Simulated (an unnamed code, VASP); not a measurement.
**Cross-check of H23C11 (amorphous polyisobutylene at 460 K) between VASP and the unnamed code**

One calculation is typed for both programs; each brings its own data sets. How far apart do they land? Of the first pair: The structure shown is the start of the unnamed-code relaxation below; VASP solves that cell, so the two are compared at the walk's first step.

Main program and level: unnamed code; plane waves, with VASP 6.6.1 beside it; LDA.

**1. Set-up**

The cell holds 136 atoms: 44 C and 92 H. Its edges and angles: a = 9.890 Å, b = 9.952 Å, c = 9.884 Å, α = 89.2°, β = 93.4°, γ = 93.2°. As first built, before any earlier steps moved the atoms or strained the cell (in the runner's words): 2 polyisobutylene chains of 5 units placed at random, at 0.803 g/cm^3; overlaps pushed apart, then 20 ps at 800 K with MMFF94 bonds, angles, torsions, charges and radii (Halgren, J. Comput. Chem. 17, 490 (1996)) in harmonic and 12-6 forms; charges of ions scaled by 0.8. Snapshot after 30 ps at 460 K and fixed volume.

**2. The unnamed code: relaxation, LDA**

The unnamed code runs on its default PAW (the set named soft_2) files.

The two programs are compared at the cell with which this relaxation starts, whose forces are those of its first step.

input.yaml

```yaml
crystal:
  lattice:
    - [9.88175, -0.27964, -0.29143]
    - [-0.27964, 9.94794, 0.06737]
    - [-0.29143, 0.06737, 9.87953]
  atoms:
    - { symbol: C, position: [0.78476, 0.66019, 0.96458] }
    - { symbol: C, position: [0.91509, 0.73605, 0.97441] }
    - { symbol: C, position: [0.98951, 0.73387, 0.1084] }
    - { symbol: C, position: [0.9035, 0.78745, 0.20882] }
    - { symbol: C, position: [0.11046, 0.82482, 0.10344] }
    - { symbol: C, position: [0.02034, 0.59723, 0.15705] }
    - { symbol: C, position: [0.11753, 0.51087, 0.09738] }
    - { symbol: C, position: [0.08943, 0.49082, 0.95133] }
    - { symbol: C, position: [0.25844, 0.56567, 0.11551] }
    - { symbol: C, position: [0.11827, 0.38016, 0.17272] }
    - { symbol: C, position: [0.99525, 0.29268, 0.19745] }
    - { symbol: C, position: [0.90645, 0.27816, 0.07401] }
    - { symbol: C, position: [0.04505, 0.15892, 0.23001] }
    - { symbol: C, position: [0.93195, 0.342, 0.3194] }
    - { symbol: C, position: [0.78951, 0.30828, 0.34871] }
    - { symbol: C, position: [0.69493, 0.36764, 0.24744] }
    - { symbol: C, position: [0.75668, 0.16292, 0.35371] }
    - { symbol: C, position: [0.75864, 0.37215, 0.47754] }
    - { symbol: C, position: [0.84278, 0.36763, 0.60607] }
    - { symbol: C, position: [0.96309, 0.46152, 0.60722] }
    - { symbol: C, position: [0.88411, 0.23288, 0.64314] }
    - { symbol: C, position: [0.75688, 0.41093, 0.71165] }
    - { symbol: H, position: [0.73789, 0.6669, 0.86497] }
    - { symbol: H, position: [0.71575, 0.69626, 0.03246] }
    - { symbol: H, position: [0.79425, 0.55574, 0.98627] }
    - { symbol: H, position: [0.89983, 0.83952, 0.94998] }
    - { symbol: H, position: [0.97823, 0.70334, 0.89919] }
    - { symbol: H, position: [0.95954, 0.80318, 0.30333] }
    - { symbol: H, position: [0.81805, 0.72094, 0.22724] }
    - { symbol: H, position: [0.86637, 0.88166, 0.17522] }
[... 100 atom lines left out ...]
    - { symbol: H, position: [0.79616, 0.72678, 0.64646] }
    - { symbol: H, position: [0.76678, 0.65896, 0.48713] }
    - { symbol: H, position: [0.84288, 0.8179, 0.5054] }
    - { symbol: H, position: [0.67021, 0.91951, 0.70932] }
    - { symbol: H, position: [0.56287, 0.99408, 0.59117] }
    - { symbol: H, position: [0.73272, 0.99399, 0.56603] }
kpoints:
  mp_grid: { grid: [1, 1, 1] }
hamiltonian:
  xc: lda
scf:
  occupations: { method: fixed }
output:
  forces: true
  eigenvalues: true
  stress: true
relax:
  f_tol: 0.05
  max_steps: 70
```

The run is started by

```bash
$ dft run input.yaml --threads 4 --pin off --max-ram 8192MiB --backend cpu --events-out ev --progress --plain --runs-dir out
```

Numbers of over 12 decimals in the logs are rounded to 6 here.

Log:

```text
Warning: output.stress: scf.convergence.dr2_threshold = 1e-7 eV (the SCF's general default) is looser than the 1.08e-8 eV advised for a printed stress (1e-10 eV for each atom of the cell: 136, of which 108 are counted). What an SCF threshold leaves in a stress goes as its square root, and in the free energy as the threshold itself, and one threshold admits the most on a small cell: [figures from the program's tests c [...]
Engine: dft, x86_64-unknown-linux-gnu
Pseudopotentials: kind: paw
Pseudopotential: C, paw, valence charge 4, recommended cutoff 420 eV (normal), C.paw
Pseudopotential: H, paw, valence charge 1, recommended cutoff 420 eV (normal), H.paw
Functional definition: SPW92
  exchange = slater_x
  correlation = pw_c
Crystal: 136 atoms, lattice volume = 969.537 Å³
Basis set: ecut = 420 eV, 18957 PW (Γ)
Bands: 270, of which v1, the nominal top of the filled ones, is band 134 counted from 1 (133 counted from 0)
Symmetry: 1 space group operations
Space group: P1 (ITA 1), of the structure as read, at distance tolerance 9.9e-5 Å
k-points: 1
Non-local potential: C, projectors of the file, l = 0: 2, l = 1: 2, l = 2: 1
Non-local potential: H, projectors of the file, l = 0: 2, l = 1: 1
PAW form: soft (Blöchl's): semilocal exchange-correlation on the pseudo side does not see the compensation charge
PAW frozen core: C, regenerated for the run's functional, and the local potential with it (the file was generated under x = pbe(κ = 0.804, μ = 0.219515), c = pbe(β = 0.066725))
PAW one-centre angular grid: C, 110 points (default); XC on 64 Gauss nodes
PAW one-centre angular grid: H, 110 points (default); XC on 64 Gauss nodes
Initial density: superposition of atomic densities (neutral atoms: chi_scale 0, normalization atom), corrected by the library's trained network
Initial wavefunctions: pseudopotential atomic-orbital guess
Functional: x = slater, c = lda
SCF iter   1: F=—  HF=-12141.393718 eV  |F-HF|=—  |Δ(HF+E_count)|=         —  Δρ=1.08e-2  dr2=7.25e-1  ethr=1.77e-3  ⟨swp⟩=4.0  Hψ=924  notcnv=0  defer=133
preconditioner: auto → Resta (q_TF=auto, 2.202 Å⁻¹)  ε∞=2.4  [insulator: Δε(μ)=5.198 eV  Ē_g=16.427 eV  n_scr=172 (ndim 8)  ℏωp=19.5 eV  f_vac=0.151  ε∞_Penn≈2.4]
SCF iter   2: F=—  HF=-12141.196964 eV  |F-HF|=—  |Δ(HF+E_count)|=   1.97e-1  Δρ=5.05e-3  dr2=1.45e-1  ethr=2.70e-4  ⟨swp⟩=2.0  Hψ=313  notcnv=0  defer=134
SCF iter   3: F=—  HF=-12141.157280 eV  |F-HF|=—  |Δ(HF+E_count)|=   3.97e-2  Δρ=1.05e-3  dr2=9.05e-3  ethr=5.42e-5  ⟨swp⟩=2.0  Hψ=244  notcnv=0  defer=134
SCF iter   4: F=—  HF=-12141.156966 eV  |F-HF|=—  |Δ(HF+E_count)|=   3.14e-4  Δρ=2.55e-4  dr2=5.30e-4  ethr=3.38e-6  ⟨swp⟩=2.0  Hψ=406  notcnv=0  defer=134
SCF iter   5: F=—  HF=-12141.157300 eV  |F-HF|=—  |Δ(HF+E_count)|=   3.34e-4  Δρ=6.10e-5  dr2=5.86e-5  ethr=1.98e-7  ⟨swp⟩=3.0  Hψ=277  notcnv=0  defer=134
SCF iter   6: F=-12141.157340 eV  HF=-12141.157332 eV  |F-HF|=8.25e-6  |Δ(HF+E_count)|=   3.26e-5  Δρ=1.81e-5  dr2=7.30e-6  ethr=2.19e-8  ⟨swp⟩=16.0  Hψ=1883  notcnv=0
SCF 1 converged in 6 iterations: F = -12141.157340 eV  dr2 = 7.30e-6
  greatest PAW one-centre occupation: 0.674 electrons in one spin orbital (limit 2), on the C atom at site 88 (counted from 0), in its partial waves of l = 0
relax step   1: F+E_penalty+E_count = -12141.15734042 eV  Δ(F+E_penalty+E_count) = +0.000e0 eV  max|allowed force component| = 1.315e0 eV/Å  Δτ_max = 0.0000 Å  (6 SCF iters, dr2 threshold 6.25e-5 eV, accepted)
Initial density: handed on by an earlier stage of this run
Initial wavefunctions: those handed on with the density
iter 1 solved again at ethr=2.15e-3 eV; its pass at ethr=3.10e-3 eV (dr2=5.76e0 eV) is discarded
SCF iter   1: F=—  HF=-12146.341513 eV  |F-HF|=—  |Δ(HF+E_count)|=         —  Δρ=2.86e-2  dr2=5.78e0  ethr=2.15e-3  ⟨swp⟩=1.0  Hψ=1068  notcnv=0  defer=130
preconditioner: auto → Resta (q_TF=auto, 2.202 Å⁻¹)  ε∞=2.5  [insulator: Δε(μ)=4.854 eV  Ē_g=15.913 eV  n_scr=172 (ndim 8)  ℏωp=19.5 eV  f_vac=0.114  ε∞_Penn≈2.5]
[...]
- { symbol: H, position: [0.854519, 0.888476, 0.164888] }
    - { symbol: H, position: [0.175413, 0.830758, 0.182353] }
    - { symbol: H, position: [0.167875, 0.805593, 0.00385179] }
    - { symbol: H, position: [0.075806, 0.934181, 0.072348] }
    - { symbol: H, position: [0.925883, 0.537089, 0.163133] }
    - { symbol: H, position: [0.056502, 0.615226, 0.267676] }
    - { symbol: H, position: [0.146540, 0.395778, 0.918519] }
    - { symbol: H, position: [0.125359, 0.569698, 0.889760] }
    - { symbol: H, position: [0.983607, 0.460355, 0.927180] }
    - { symbol: H, position: [0.300208, 0.600163, 0.216779] }
    - { symbol: H, position: [0.340117, 0.495282, 0.082627] }
    - { symbol: H, position: [0.284299, 0.658528, 0.045485] }
    - { symbol: H, position: [0.181093, 0.404243, 0.285729] }
    - { symbol: H, position: [0.202939, 0.316349, 0.136010] }
    - { symbol: H, position: [0.865803, 0.349379, 0.044285] }
    - { symbol: H, position: [0.840693, 0.178700, 0.095972] }
    - { symbol: H, position: [0.982491, 0.229257, 1.002669] }
    - { symbol: H, position: [0.977426, 0.079034, 0.286961] }
    - { symbol: H, position: [0.132916, 0.163913, 0.345580] }
    - { symbol: H, position: [0.111305, 0.105655, 0.175595] }
    - { symbol: H, position: [0.989072, 0.301366, 0.423510] }
    - { symbol: H, position: [0.949949, 0.450311, 0.338697] }
    - { symbol: H, position: [0.721712, 0.486049, 0.235996] }
    - { symbol: H, position: [0.695028, 0.332537, 0.145282] }
[...]
- { symbol: C, position: [0.625889, 0.957406, 0.982915] }
    - { symbol: C, position: [0.600593, 0.104772, 0.968822] }
    - { symbol: C, position: [0.452010, 0.139705, 0.954461] }
    - { symbol: C, position: [0.449386, 0.291288, 0.961617] }
    - { symbol: C, position: [0.382407, 0.078783, 0.075758] }
    - { symbol: C, position: [0.393576, 0.080836, 0.819611] }
    - { symbol: C, position: [0.259292, 0.120707, 0.751390] }
    - { symbol: C, position: [0.147622, 0.103827, 0.849580] }
    - { symbol: C, position: [0.267299, 0.265121, 0.699038] }
    - { symbol: C, position: [0.221378, 0.040747, 0.621280] }
    - { symbol: C, position: [0.211218, 0.887086, 0.607249] }
    - { symbol: C, position: [0.135387, 0.864150, 0.471111] }
    - { symbol: C, position: [0.129805, 0.818630, 0.715868] }
    - { symbol: C, position: [0.355338, 0.840600, 0.604147] }
    - { symbol: C, position: [0.393035, 0.696448, 0.584389] }
    - { symbol: C, position: [0.346551, 0.601089, 0.695812] }
    - { symbol: C, position: [0.340326, 0.639170, 0.449077] }
    - { symbol: C, position: [0.548414, 0.697072, 0.595498] }
    - { symbol: C, position: [0.640467, 0.803615, 0.527878] }
    - { symbol: C, position: [0.601838, 0.827430, 0.379003] }
    - { symbol: C, position: [0.781308, 0.750356, 0.538537] }
    - { symbol: C, position: [0.654119, 0.935846, 0.603375] }
[...]
- { symbol: H, position: [0.505229, 0.877048, 0.362519] }
    - { symbol: H, position: [0.592237, 0.731888, 0.322919] }
    - { symbol: H, position: [0.813206, 0.727124, 0.644931] }
    - { symbol: H, position: [0.785834, 0.658325, 0.478767] }
    - { symbol: H, position: [0.856173, 0.825427, 0.499983] }
    - { symbol: H, position: [0.668261, 0.918294, 0.713754] }
    - { symbol: H, position: [0.567616, 0.999769, 0.585208] }
    - { symbol: H, position: [0.744741, 0.993921, 0.571445] }
```

Run time: 43 s. Hardware: 4 threads of Intel Xeon Platinum 8259CL at 2.50GHz (Skylake/Cascade Lake), shared host; peak memory 1.1 GiB.

**3. VASP: single point, LDA, start cell, pair 1**

The same cell, functional (in two slightly different forms) and mesh now go to VASP, with its own data sets.

Lines of VASP's logs that name or quote its potential files are left out.

INCAR

```
SYSTEM = H23C11
PREC = Accurate
ENCUT = 520
EDIFF = 1E-06
NELM = 120
ISMEAR = 0
SIGMA = 0.01
LREAL = Auto
ALGO = Normal
GGA = PW92
NBANDS = 240
LORBIT = 11
LWAVE = .FALSE.
LCHARG = .FALSE.
ISIF = 2
LASPH = .TRUE.
GGA_COMPAT = .FALSE.
EFERMI = MIDGAP
NCORE = 4
```

POSCAR

```
H23C11
1.0
    9.8817500000     -0.2796400000     -0.2914300000
   -0.2796400000      9.9479400000      0.0673700000
   -0.2914300000      0.0673700000      9.8795300000
C H
44 92
Direct
    0.7847623104      0.6601936663      0.9645829339
    0.9150909506      0.7360468737      0.9744084463
    0.9895120235      0.7338709614      0.1083991447
    0.9034997631      0.7874480929      0.2088213263
    0.1104557958      0.8248159134      0.1034383503
    0.0203383799      0.5972298673      0.1570511793
    0.1175336595      0.5108702754      0.0973766469
    0.0894272961      0.4908168256      0.9513302219
    0.2584409416      0.5656737331      0.1155123780
    0.1182729269      0.3801629220      0.1727163846
    0.9952477625      0.2926845944      0.1974513863
    0.9064542232      0.2781575384      0.0740145008
    0.0450499605      0.1589175025      0.2300132332
    0.9319523998      0.3419997449      0.3194036928
    0.7895093215      0.3082834850      0.3487127063
    0.6949292612      0.3676399565      0.2474363994
    0.7566818386      0.1629251256      0.3537054417
    0.7586450118      0.3721549674      0.4775449678
    0.8427787879      0.3676282744      0.6060656636
    0.9630909072      0.4615237032      0.6072232921
    0.8841101005      0.2328827771      0.6431446530
    0.7568810666      0.4109303217      0.7116526265
    0.6132898266      0.9446079406      0.9766550450
    0.5909679201      0.0879499450      0.9727993734
    0.4480303650      0.1252277606      0.9607980233
    0.4499111192      0.2717286555      0.9718388666
    0.3791759708      0.0649366765      0.0763931553
    0.3892325270      0.0732807750      0.8290371212
    0.2595888589      0.1156752119      0.7653460177
    0.1511251064      0.1027038998      0.8604481416
[... 100 atom lines left out ...]
    0.7961582095      0.7267821678      0.6464640598
    0.7667806595      0.6589610426      0.4871252663
    0.8428778202      0.8179033445      0.5054023557
    0.6702101966      0.9195100221      0.7093224037
    0.5628729231      0.9940826708      0.5911684773
    0.7327160273      0.9939910718      0.5660259398
```

KPOINTS

```
Automatic mesh
0
Gamma
1 1 1
0 0 0
```

PAW data sets: C and H (LDA family, release 64).

The run is started by

```bash
$ mpirun -np 16 vasp_gam
```

Log:

```text
[banner, memory and clock lines left out]
running   16 mpi-ranks, on    1 nodes
[...]
|                                                                             |
|               ----> ADVICE to this user running VASP <----                  |
|                                                                             |
|     You enforced a specific xc type in the INCAR file but a different       |
|     [... a line on the potential file left out ...]
|     I HOPE YOU KNOW WHAT YOU ARE DOING!                                     |
|                                                                             |

 LDA part: xc-table for (Slater(with rela. corr.)+PW92), standard interpolation
 POSCAR, INCAR and KPOINTS ok, starting setup
[...]
entering main loop
       N       E                     dE             d eps       ncg     rms          rms(c)
DAV:   1     0.141012057017E+04    0.14101E+04   -0.13760E+05   496   0.104E+03
DAV:   2    -0.703375726474E+03   -0.21135E+04   -0.19765E+04   584   0.249E+02
DAV:   3    -0.876036286358E+03   -0.17266E+03   -0.17099E+03   632   0.695E+01
DAV:   4    -0.879909330721E+03   -0.38730E+01   -0.38643E+01   608   0.120E+01
[...]
DAV:  16    -0.779172664103E+03   -0.67163E-05   -0.24284E-05   568   0.137E-02    0.808E-03
DAV:  17    -0.779172664452E+03   -0.34911E-06   -0.10142E-05   616   0.759E-03    0.507E-03
DAV:  18    -0.779172664657E+03   -0.20494E-06   -0.21811E-06   480   0.409E-03
   1 F= -.77917266E+03 E0= -.77917266E+03  d E =0.000000E+00
```

OUTCAR, selected parts (step 3):

```text
  FREE ENERGIE OF THE ION-ELECTRON SYSTEM (eV)
  ---------------------------------------------------
  free  energy   TOTEN  =      -779.1726646571 eV

  energy  without entropy=     -779.1726646571  energy(sigma->0) =     -779.17266466
```

The run ends at a pressure of 14.12 GPa, with forces up to 1.4 eV/Å.

**4. Differences**

Known differences besides the potentials themselves: fixed occupations in the unnamed code, narrow Gaussian smearing in VASP; the cutoff is 420 eV in the unnamed code and 520 eV in VASP (PREC = Accurate, projectors in real space); VASP's log shows a relativistic correction to its local exchange, the unnamed code's none. Total energies have different zeros and are not compared.

Forces on 10 of the 136 atoms, those with the largest forces and the largest differences (eV/Å; atoms numbered as in POSCAR):

```
atom         unnamed x, y, z            VASP x, y, z
 H70    0.904, -0.003, 0.990    0.921, -0.004, 1.009
 H76   -1.266, -0.037, 0.428   -1.291, -0.037, 0.436
 H92   -0.513, -0.629, 1.064   -0.523, -0.642, 1.086
 H96    0.597, 0.646, -1.014    0.608, 0.658, -1.033
H100     0.655, 0.238, 1.152     0.668, 0.242, 1.176
H102    0.926, 0.160, -0.917    0.948, 0.163, -0.939
H110    0.771, 0.460, -0.970    0.788, 0.470, -0.992
H111   -1.155, 0.449, -0.373   -1.182, 0.460, -0.381
H122     0.210, 0.341, 1.292     0.214, 0.347, 1.317
H130  -0.098, -1.114, -0.741  -0.101, -1.134, -0.755
```

The forces differ by 13 meV/Å r.m.s., which is 2.1 % of the r.m.s. force of 0.638 eV/Å (both taken over all components).

**5. The unnamed code: relaxation, LDA**

This run makes the geometry at which the two programs are then compared.

The structure compared here is the end of the unnamed-code relaxation.

This is the run of step 2 again, met here at its other cell.

**6. VASP: single point, LDA, relaxed atoms in a fixed cell, pair 2**

The same cell, functional (in two slightly different forms) and mesh now go to VASP, with its own data sets.

Changes to INCAR since step 3:

```diff
@@ -2,3 +2,3 @@
 PREC = Accurate
-ENCUT = 520
+ENCUT = 600
 EDIFF = 1E-06
```

POSCAR

```
H23C11
1.0
    9.8817500000     -0.2796400000     -0.2914300000
   -0.2796400000      9.9479400000      0.0673700000
   -0.2914300000      0.0673700000      9.8795300000
C H
44 92
Direct
    0.7651900000      0.6569500000      0.9696200000
    0.9034000000      0.7284100000      0.9659800000
    0.9852700000      0.7353800000      0.1021300000
    0.8975000000      0.7946000000      0.2045400000
    0.1080900000      0.8308200000      0.0893700000
    0.0224100000      0.5982600000      0.1598900000
    0.1251200000      0.5095700000      0.1011000000
    0.0923300000      0.4822900000      0.9519700000
    0.2698300000      0.5703400000      0.1124700000
    0.1305500000      0.3783700000      0.1854200000
    0.0049900000      0.2860300000      0.2124500000
    0.9183600000      0.2607000000      0.0826900000
    0.0592100000      0.1514700000      0.2575900000
    0.9325800000      0.3403100000      0.3329500000
    0.7821900000      0.3100200000      0.3531100000
    0.6921900000      0.3777100000      0.2455600000
    0.7441400000      0.1604300000      0.3531900000
    0.7446900000      0.3726100000      0.4861100000
    0.8297100000      0.3678500000      0.6200100000
    0.9578500000      0.4602300000      0.6219300000
    0.8644800000      0.2275300000      0.6633800000
    0.7411200000      0.4177500000      0.7266700000
    0.6258900000      0.9574100000      0.9829200000
    0.6005900000      0.1047700000      0.9688200000
    0.4520100000      0.1397100000      0.9544600000
    0.4493900000      0.2912900000      0.9616200000
    0.3824100000      0.0787800000      0.0757600000
    0.3935800000      0.0808400000      0.8196100000
    0.2592900000      0.1207100000      0.7513900000
    0.1476200000      0.1038300000      0.8495800000
[... 100 atom lines left out ...]
    0.8132100000      0.7271200000      0.6449300000
    0.7858300000      0.6583200000      0.4787700000
    0.8561700000      0.8254300000      0.4999800000
    0.6682600000      0.9182900000      0.7137500000
    0.5676200000      0.9997700000      0.5852100000
    0.7447400000      0.9939200000      0.5714500000
```

KPOINTS is that of step 3.

The run is started by

```bash
$ mpirun -np 16 vasp_gam
```

Log:

```text
[banner, memory and clock lines left out]
running   16 mpi-ranks, on    1 nodes
[...]
[... a notice as in an earlier step ...]

 LDA part: xc-table for (Slater(with rela. corr.)+PW92), standard interpolation
 POSCAR, INCAR and KPOINTS ok, starting setup
[...]
entering main loop
       N       E                     dE             d eps       ncg     rms          rms(c)
DAV:   1     0.151527703269E+04    0.15153E+04   -0.14693E+05   480   0.117E+03
DAV:   2    -0.672532826811E+03   -0.21878E+04   -0.20375E+04   608   0.255E+02
DAV:   3    -0.862419601135E+03   -0.18989E+03   -0.18795E+03   616   0.727E+01
DAV:   4    -0.866766913470E+03   -0.43473E+01   -0.43350E+01   624   0.125E+01
[...]
DAV:  15    -0.783670783584E+03    0.63388E-05   -0.10793E-04   592   0.212E-02    0.130E-02
DAV:  16    -0.783670786173E+03   -0.25888E-05   -0.16725E-05   584   0.106E-02    0.741E-03
DAV:  17    -0.783670786229E+03   -0.56094E-07   -0.80822E-06   640   0.633E-03
   1 F= -.78367079E+03 E0= -.78367079E+03  d E =0.000000E+00
```

From OUTCAR (step 6):

```text
  FREE ENERGIE OF THE ION-ELECTRON SYSTEM (eV)
  ---------------------------------------------------
  free  energy   TOTEN  =      -783.6707862289 eV

  energy  without entropy=     -783.6707862289  energy(sigma->0) =     -783.67078623
```

The run ends at a pressure of 1.04 GPa, with forces up to 0.047 eV/Å.

**7. Comparison**

What differs besides the data sets and the points named for the pairs above, as far as they apply: the cutoff is 420 eV in the unnamed code and 600 eV in VASP (PREC = Accurate, projectors in real space). Total energies have different zeros and are not compared.

Both answers:

```
              quantity  unnamed  VASP  difference
        pressure (GPa)    1.07   1.04       +0.03
gap on the k mesh (eV)   5.199  5.201      -0.002
```

The largest component of a force difference here is 27 meV/Å. A gap on the mesh is an upper bound, since the band edges may lie between its points.

(Part 1 of 2 ends here.)

[Lines on the potential files, build, host, timing and source positions are cut from VASP's logs without a mark.]

[Logs are printed without paths, hosts, clocks, repeated set-up lines and the standing remarks that a program may print on its own settings, such as how far it seeks lower states.]

[Hosts, paths, dates, database ids (printed as entryN), source tags and the programs' standing remarks are cut or masked in the printed files.]

[VASP runs that did not converge can be left out without a line of their own.]

[The MMFF94 radii named for the starting cell were scaled by 0.96; in molecules described by MMFF94, hydrogen bound to N, O or S took a small fixed 12-6 site in their place.]
